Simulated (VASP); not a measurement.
# Si (P6_3/mmc) in VASP: notebook

Runs on Si. Level: r2SCAN. Tasks: single point.

Program: VASP 6.6.1. These are calculated values, not measurements. Logs are shortened: lines on timing, memory, paths and dates and some standing lists are left out, and cuts for length are marked.

**1. The cell of the first run**

Symmetry: P6_3/mmc, No. 194, hexagonal system. Conventional cell: a = 3.667 Å, b = 3.667 Å, c = 6.093 Å, α = 90.00°, β = 90.00°, γ = 120.00°. Within 3.0 Å of Si (site symmetry 3m) lie 4 Si at 2.26 to 2.27 Å.

**2. Single point, r2SCAN (volume scaled by 0.88, then relaxed in part)**

Contents of POSCAR:

```
Si
1.0
    3.6672413192      0.0000000000      0.0000000000
   -1.8336206596      3.1759241442      0.0000000000
    0.0000000000      0.0000000000      6.0932335830
Si
4
Direct
    0.3333333333      0.6666666667      0.0637101266
    0.6666666667      0.3333333333      0.5637101266
    0.3333333333      0.6666666667      0.4362898734
    0.6666666667      0.3333333333      0.9362898734
```

Contents of INCAR.step1:

```
SYSTEM = Si
ALGO = Normal
EDIFF = 1E-4
ENCUT = 520
GGA = PE
ISMEAR = 0
LASPH = .TRUE.
LCHARG = .FALSE.
LREAL = .FALSE.
LWAVE = .TRUE.
NBANDS = 16
NELM = 80
PREC = Accurate
SIGMA = 0.02
```

Contents of INCAR.step2:

```
SYSTEM = Si
ALGO = Normal
EDIFF = 1E-7
ENCUT = 520
ISIF = 2
ISMEAR = 0
ISTART = 1
LASPH = .TRUE.
LCHARG = .FALSE.
LMIXTAU = .TRUE.
LREAL = .FALSE.
LWAVE = .FALSE.
METAGGA = R2SCAN
NBANDS = 16
NELM = 80
PREC = Accurate
SIGMA = 0.02
```

Contents of KPOINTS:

```
k-points
0
G
  12 12 6
  0 0 0
```

Potentials or basis: VASP PAW PBE potentials, release 64 (Si).

Launch:

```sh
$ cat potpaw_PBE.64/Si/POTCAR > POTCAR
$ cp INCAR.step1 INCAR
$ mpirun -np 1 vasp_std > vasp.out
$ cp INCAR.step2 INCAR
$ mpirun -np 1 vasp_std > vasp.out
```

OUTCAR:

```text
SYSTEM = Si
   EDIFF = 1E-7
   ENCUT = 520
   ISIF = 2
   ISMEAR = 0
   ISTART = 1
   LASPH = .TRUE.
   LREAL = .FALSE.
   METAGGA = R2SCAN
   NELM = 80
   PREC = Accurate

 ion  position               nearest neighbor table
   1  0.333  0.667  0.064-   4 2.26   4 2.26   4 2.26   3 2.27
   2  0.667  0.333  0.564-   3 2.26   3 2.26   3 2.26   4 2.27
   3  0.333  0.667  0.436-   2 2.26   2 2.26   2 2.26   1 2.27
   4  0.667  0.333  0.936-   1 2.26   1 2.26   1 2.26   2 2.27

  LATTYP: Found a hexagonal cell.
 ALAT       =     3.6672413192
 C/A-ratio  =     1.6615305764

  Lattice vectors:

 A1 = (   3.6672413192,   0.0000000000,   0.0000000000)
 A2 = (  -1.8336206596,   3.1759241442,   0.0000000000)
 A3 = (   0.0000000000,   0.0000000000,   6.0932335830)

Analysis of symmetry for initial positions (statically):
=====================================================================
 Subroutine PRICEL returns:
 Original cell was already a primitive cell.

 Routine SETGRP: Setting up the symmetry group for a
 hexagonal supercell.

 Subroutine GETGRP returns: Found 24 space group operations
 (whereof 12 operations were pure point group operations)
 out of a pool of 24 trial point group operations.

The static configuration has the point symmetry D_3d.
 The point group associated with its full space group is D_6h.

Analysis of symmetry for dynamics (positions and initial velocities):
=====================================================================
 Subroutine PRICEL returns:
 Original cell was already a primitive cell.

 Routine SETGRP: Setting up the symmetry group for a
 hexagonal supercell.

 Subroutine GETGRP returns: Found 24 space group operations
 (whereof 12 operations were pure point group operations)
 out of a pool of 24 trial point group operations.

The dynamic configuration has the point symmetry D_3d.
 The point group associated with its full space group is D_6h.

 Subroutine INISYM returns: Found 24 space group operations
 (whereof 12 operations are pure point group operations),
 and found     1 'primitive' translations

----------------------------------------------------------------------------------------

                                     Primitive cell

  volume of cell :      70.9672

  direct lattice vectors                    reciprocal lattice vectors
     3.667241319  0.000000000  0.000000000     0.272684537  0.157434491  0.000000000
    -1.833620660  3.175924144  0.000000000     0.000000000  0.314868981  0.000000000
     0.000000000  0.000000000  6.093233583     0.000000000  0.000000000  0.164116472

  length of vectors
     3.667241319  3.667241319  6.093233583     0.314868981  0.314868981  0.164116472

  position of ions in fractional coordinates (direct lattice)
     0.333333333  0.666666667  0.063710127
     0.666666667  0.333333333  0.563710127
     0.333333333  0.666666667  0.436289873
     0.666666667  0.333333333  0.936289873

  ion indices of the primitive-cell ions
   primitive index   ion index
                 1           1
                 2           2
                 3           3
                 4           4

----------------------------------------------------------------------------------------

 KPOINTS: k-points

Automatic generation of k-mesh.
 Grid dimensions read from file:
 generate k-points for:   12   12    6

 Generating k-lattice:

  Cartesian coordinates                     Fractional coordinates (reciprocal lattice)
     0.022723711  0.013119541  0.000000000     0.083333333  0.000000000  0.000000000
     0.000000000  0.026239082  0.000000000     0.000000000  0.083333333  0.000000000
     0.000000000  0.000000000  0.027352745     0.000000000  0.000000000  0.166666667

  Length of vectors
     0.026239082  0.026239082  0.027352745

  Shift w.r.t. Gamma in fractional coordinates (k-lattice)
     0.000000000  0.000000000  0.000000000

 Subroutine IBZKPT returns following result:
 ===========================================

 Found     76 irreducible k-points:

 Following reciprocal coordinates:
            Coordinates               Weight
  0.000000  0.000000  0.000000      1.000000
  0.083333 -0.000000  0.000000      6.000000
  0.166667 -0.000000  0.000000      6.000000
  0.250000 -0.000000  0.000000      6.000000
  0.333333 -0.000000  0.000000      6.000000
  0.416667 -0.000000  0.000000      6.000000
[... 16 lines left out ...]
  0.250000 -0.000000  0.166667     12.000000
  0.333333 -0.000000  0.166667     12.000000
 [... further k-points ...]
   k-points           NKPTS =     76   k-points in BZ     NKDIM =     76   number of bands    NBANDS=     16
   number of dos      NEDOS =    301   number of ions     NIONS =      4
   total plane-waves  NPLWV =  37632
   dimension x,y,z NGX =    28 NGY =   28 NGZ =   48
   dimension x,y,z NGXF=    56 NGYF=   56 NGZF=   96
   ions per type =               4
   NGX,Y,Z   is equivalent  to a cutoff of  12.69, 12.69, 13.10 a.u.
   NGXF,Y,Z  is equivalent  to a cutoff of  25.39, 25.39, 26.19 a.u.
 SYSTEM =  Si
   PREC   = accura    normal or accurate (medium, high low for compatibility)
   ISTART =      1    job   : 0-new  1-cont  2-samecut
   ICHARG =      0    charge: 1-file 2-atom 10-const
   ISPIN  =      1    spin polarized calculation?
   LNONCOLLINEAR =      F non collinear calculations
   LSORBIT =      F    spin-orbit coupling
   LASPH  =      T    aspherical Exc in radial PAW
   ENCUT  =  520.0 eV  38.22 Ry    6.18 a.u.   6.82  6.82 11.33*2*pi/ulx,y,z
   NELM   =     80;   NELMIN=  2; NELMDL=  0     # of ELM steps
   EDIFF  = 0.1E-06   stopping-criterion for ELM
   LREAL  =      F    real-space projection
   EDIFFG = 0.1E-05   stopping-criterion for IOM
   NSW    =      0    number of steps for IOM
   IBRION =     -1    ionic relax: 0-MD 1-quasi-New 2-CG
   NFREE  =      0    steps in history (QN), initial steepest desc. (CG)
   ISIF   =      2    stress and relaxation
   ISYM   =      2    0-nonsym 1-usesym 2-fastsym
   POTIM  = 0.5000    time-step for ionic-motion
   TEBEG  =    0.0;   TEEND  =   0.0 temperature during run
   PSTRESS=    0.0 pullay stress
   NELECT =      16.0000    total number of electrons
   NUPDOWN=      -1.0000    fix difference up-down
   EMIN   =  10.00;   EMAX   =-10.00  energy-range for DOS
   EFERMI =   0.00;   METHOD = LEGACY
   ISMEAR =     0;   SIGMA  =   0.02  broadening in eV -4-tet -1-fermi 0-gaus
   EFERMI_NEDOS =   21; number of points for ismear=-14 and -15
   IALGO  =     38    algorithm
   IMIX   =      4    mixing-type and parameters
     AMIX     =   0.40;   BMIX     =  1.00
     AMIX_MAG =   1.60;   BMIX_MAG =  1.00
  volume/ion in A,a.u.               =      17.74       119.73
  Fermi-wavevector in a.u.,A,eV,Ry     =   0.996389  1.882903 13.507748  0.992791
  Thomas-Fermi vector in A             =   2.128474
   LORBIT       =      0    0 simple, 1 ext, 2 COOP (PROOUT), +10 PAW based schemes
   METAGGA = R2SCAN    functional components
   LHFCALC =     F    Hartree Fock is set to
   AEXX    =    0.0000 exact exchange contribution
   IVDW    =     0    specifies the selected vdW correction
   LEPSILON=     F    determine dielectric tensor
   LRPA    =     F    only Hartree local field effects (RPA)
 non-spin polarized calculation
 Gauss-broadening in eV      SIGMA  =   0.02
  energy-cutoff  :      520.00
  volume of cell :       70.97
 maximum number of plane-waves:      1941
 NGX is ok and might be reduce to    28
   NGX = 13   NGY = 13   NGZ = 23

 number of electron      16.0000001 magnetization

 Free energy of the ion-electron system (eV)
  ---------------------------------------------------
  ext. energy  EPLUGINS =         0.00000000
  ---------------------------------------------------
  free energy    TOTEN  =       -34.62764612 eV

  energy without entropy =      -34.62764612  energy(sigma->0) =      -34.62764612

 E-fermi :   7.5156     XC(G=0): -10.3433

 val. band max:        7.4118919328   @ k =   0.0000   0.0000   0.0000
 cond. band min:       7.7252498563   @ k =   0.5000  -0.0000   0.0000
 fundamental gap:      0.3133579234
 Fermi energy:         7.5155820126

 k-point     1 :       0.0000    0.0000    0.0000
  band No.  band energies     occupation
      1      -6.4116      2.00000
      2      -3.6890      2.00000
      3      -0.9226      2.00000
      4       5.6001      2.00000
      5       5.6001      2.00000
      6       6.8582      2.00000
[... 8 lines left out ...]
     15      13.1723      0.00000
     16      13.5097      0.00000

 k-point     2 :       0.0833   -0.0000    0.0000
  band No.  band energies     occupation
      1      -6.3167      2.00000
      2      -3.5926      2.00000
      3      -0.8592      2.00000
      4       4.8605      2.00000
      5       5.3899      2.00000
      6       6.7227      2.00000
[... 8 lines left out ...]
     15      12.9502      0.00000
     16      13.3419      0.00000

 k-point     3 :       0.1667   -0.0000    0.0000
  band No.  band energies     occupation
      1      -6.0341      2.00000
      2      -3.3052      2.00000
      3      -0.6917      2.00000
      4       3.4858      2.00000
      5       4.9326      2.00000
      6       5.4854      2.00000
[... 8 lines left out ...]
     15      13.2002      0.00000
     16      13.2942      0.00000

 k-point     4 :       0.2500   -0.0000    0.0000
  band No.  band energies     occupation
      1      -5.5716      2.00000
      2      -2.8332      2.00000
      3      -0.5353      2.00000
      4       2.1936      2.00000
      5       4.0195      2.00000
      6       4.4588      2.00000
[... 8 lines left out ...]
     15      13.7317      0.00000
     16      14.6624      0.00000

 k-point     5 :       0.3333   -0.0000    0.0000
  band No.  band energies     occupation
      1      -4.9499      2.00000
      2      -2.1939      2.00000
      3      -0.7755      2.00000
      4       1.5164      2.00000
      5       2.6065      2.00000
      6       4.0800      2.00000
[... 8 lines left out ...]
     15      15.0510      0.00000
     16      15.3503      0.00000

 k-point     6 :       0.4167   -0.0000    0.0000
  band No.  band energies     occupation
      1      -4.2384      2.00000
      2      -1.5596      2.00000
      3      -1.4486      2.00000
      4       1.3784      2.00000
      5       1.6368      2.00000
      6       3.8411      2.00000
[... 8 lines left out ...]
     15      14.9696      0.00000
     16      16.2193      0.00000
[... 267 lines left out ...]
 k-point    21 :       0.0833   -0.0000    0.1667
  band No.  band energies     occupation
      1      -6.2126      2.00000
      2      -4.0012      2.00000
      3      -0.2612      2.00000
      4       4.9488      2.00000
      5       5.4725      2.00000
      6       5.8468      2.00000
[... 8 lines left out ...]
     15      13.2178      0.00000
     16      13.6596      0.00000

 k-point    22 :       0.1667   -0.0000    0.1667
  band No.  band energies     occupation
      1      -5.9303      2.00000
      2      -3.7193      2.00000
      3      -0.1010      2.00000
      4       3.5897      2.00000
      5       5.0050      2.00000
      6       5.0170      2.00000
[... 8 lines left out ...]
     15      13.0225      0.00000
     16      13.4892      0.00000

 k-point    23 :       0.2500   -0.0000    0.1667
  band No.  band energies     occupation
      1      -5.4685      2.00000
      2      -3.2599      2.00000
      3       0.0113      2.00000
      4       2.3520      2.00000
      5       3.6203      2.00000
      6       4.5444      2.00000
[... 8 lines left out ...]
     15      13.8655      0.00000
     16      14.4205      0.00000

 k-point    24 :       0.3333   -0.0000    0.1667
  band No.  band energies     occupation
      1      -4.8480      2.00000
      2      -2.6536      2.00000
      3      -0.3790      2.00000
      4       1.8416      2.00000
      5       2.2473      2.00000
      6       4.1663      2.00000
[... 8 lines left out ...]
     15      15.1265      0.00000
     16      15.6762      0.00000

 [... further k-points ...]
[... 5 lines left out ...]
  --------------------------------------------------------------------------------------
  -------------------------------------------------------------------------------------
  Total        7.0316219      7.0316219      6.9672211      0.0000000      0.0000000     -0.0000000
  in kB      158.7481438    158.7481438    157.2942094      0.0000000      0.0000000     -0.0000000
  external PRESSURE =     158.2634990 kB  Pullay stress =       0.0000000 kB

 VOLUME and BASIS-vectors are now :
 -----------------------------------------------------------------------------
  energy-cutoff  :      520.00
  volume of cell :       70.97
      direct lattice vectors                 reciprocal lattice vectors
     3.667241319  0.000000000  0.000000000     0.272684537  0.157434491  0.000000000
    -1.833620660  3.175924144  0.000000000     0.000000000  0.314868981  0.000000000
     0.000000000  0.000000000  6.093233583     0.000000000  0.000000000  0.164116472

 POSITION                                       TOTAL-FORCE (eV/Angst)
 -----------------------------------------------------------------------------------
     -0.00000      2.11728      0.38820        -0.000000      0.000000      0.001190
      1.83362      1.05864      3.43482        -0.000000      0.000000      0.001190
     -0.00000      2.11728      2.65842        -0.000000      0.000000     -0.001190
      1.83362      1.05864      5.70503         0.000000     -0.000000     -0.001190
 -----------------------------------------------------------------------------------
    total drift:                               -0.000000      0.000000     -0.000000

  FREE ENERGIE OF THE ION-ELECTRON SYSTEM (eV)
  ---------------------------------------------------
  free  energy   TOTEN  =       -34.6276461168 eV

  energy  without entropy=      -34.6276461168  energy(sigma->0) =      -34.62764612
```

It took 2.4 min on 1 thread of Intel Xeon 6975P-C (Granite Rapids), shared host; peak memory 0.22 GiB.

What came out:

```
Free energy            : -34.6276 eV
Pressure               : 15.8 GPa
Band gap on the k mesh : 0.31 eV, indirect (least direct gap 1.77 eV)
```

Caveat: the PAW data sets were made with another functional, which shifts forces and pressure a little. A k mesh can miss the band edges.

(Part 1 of 3 ends here.)
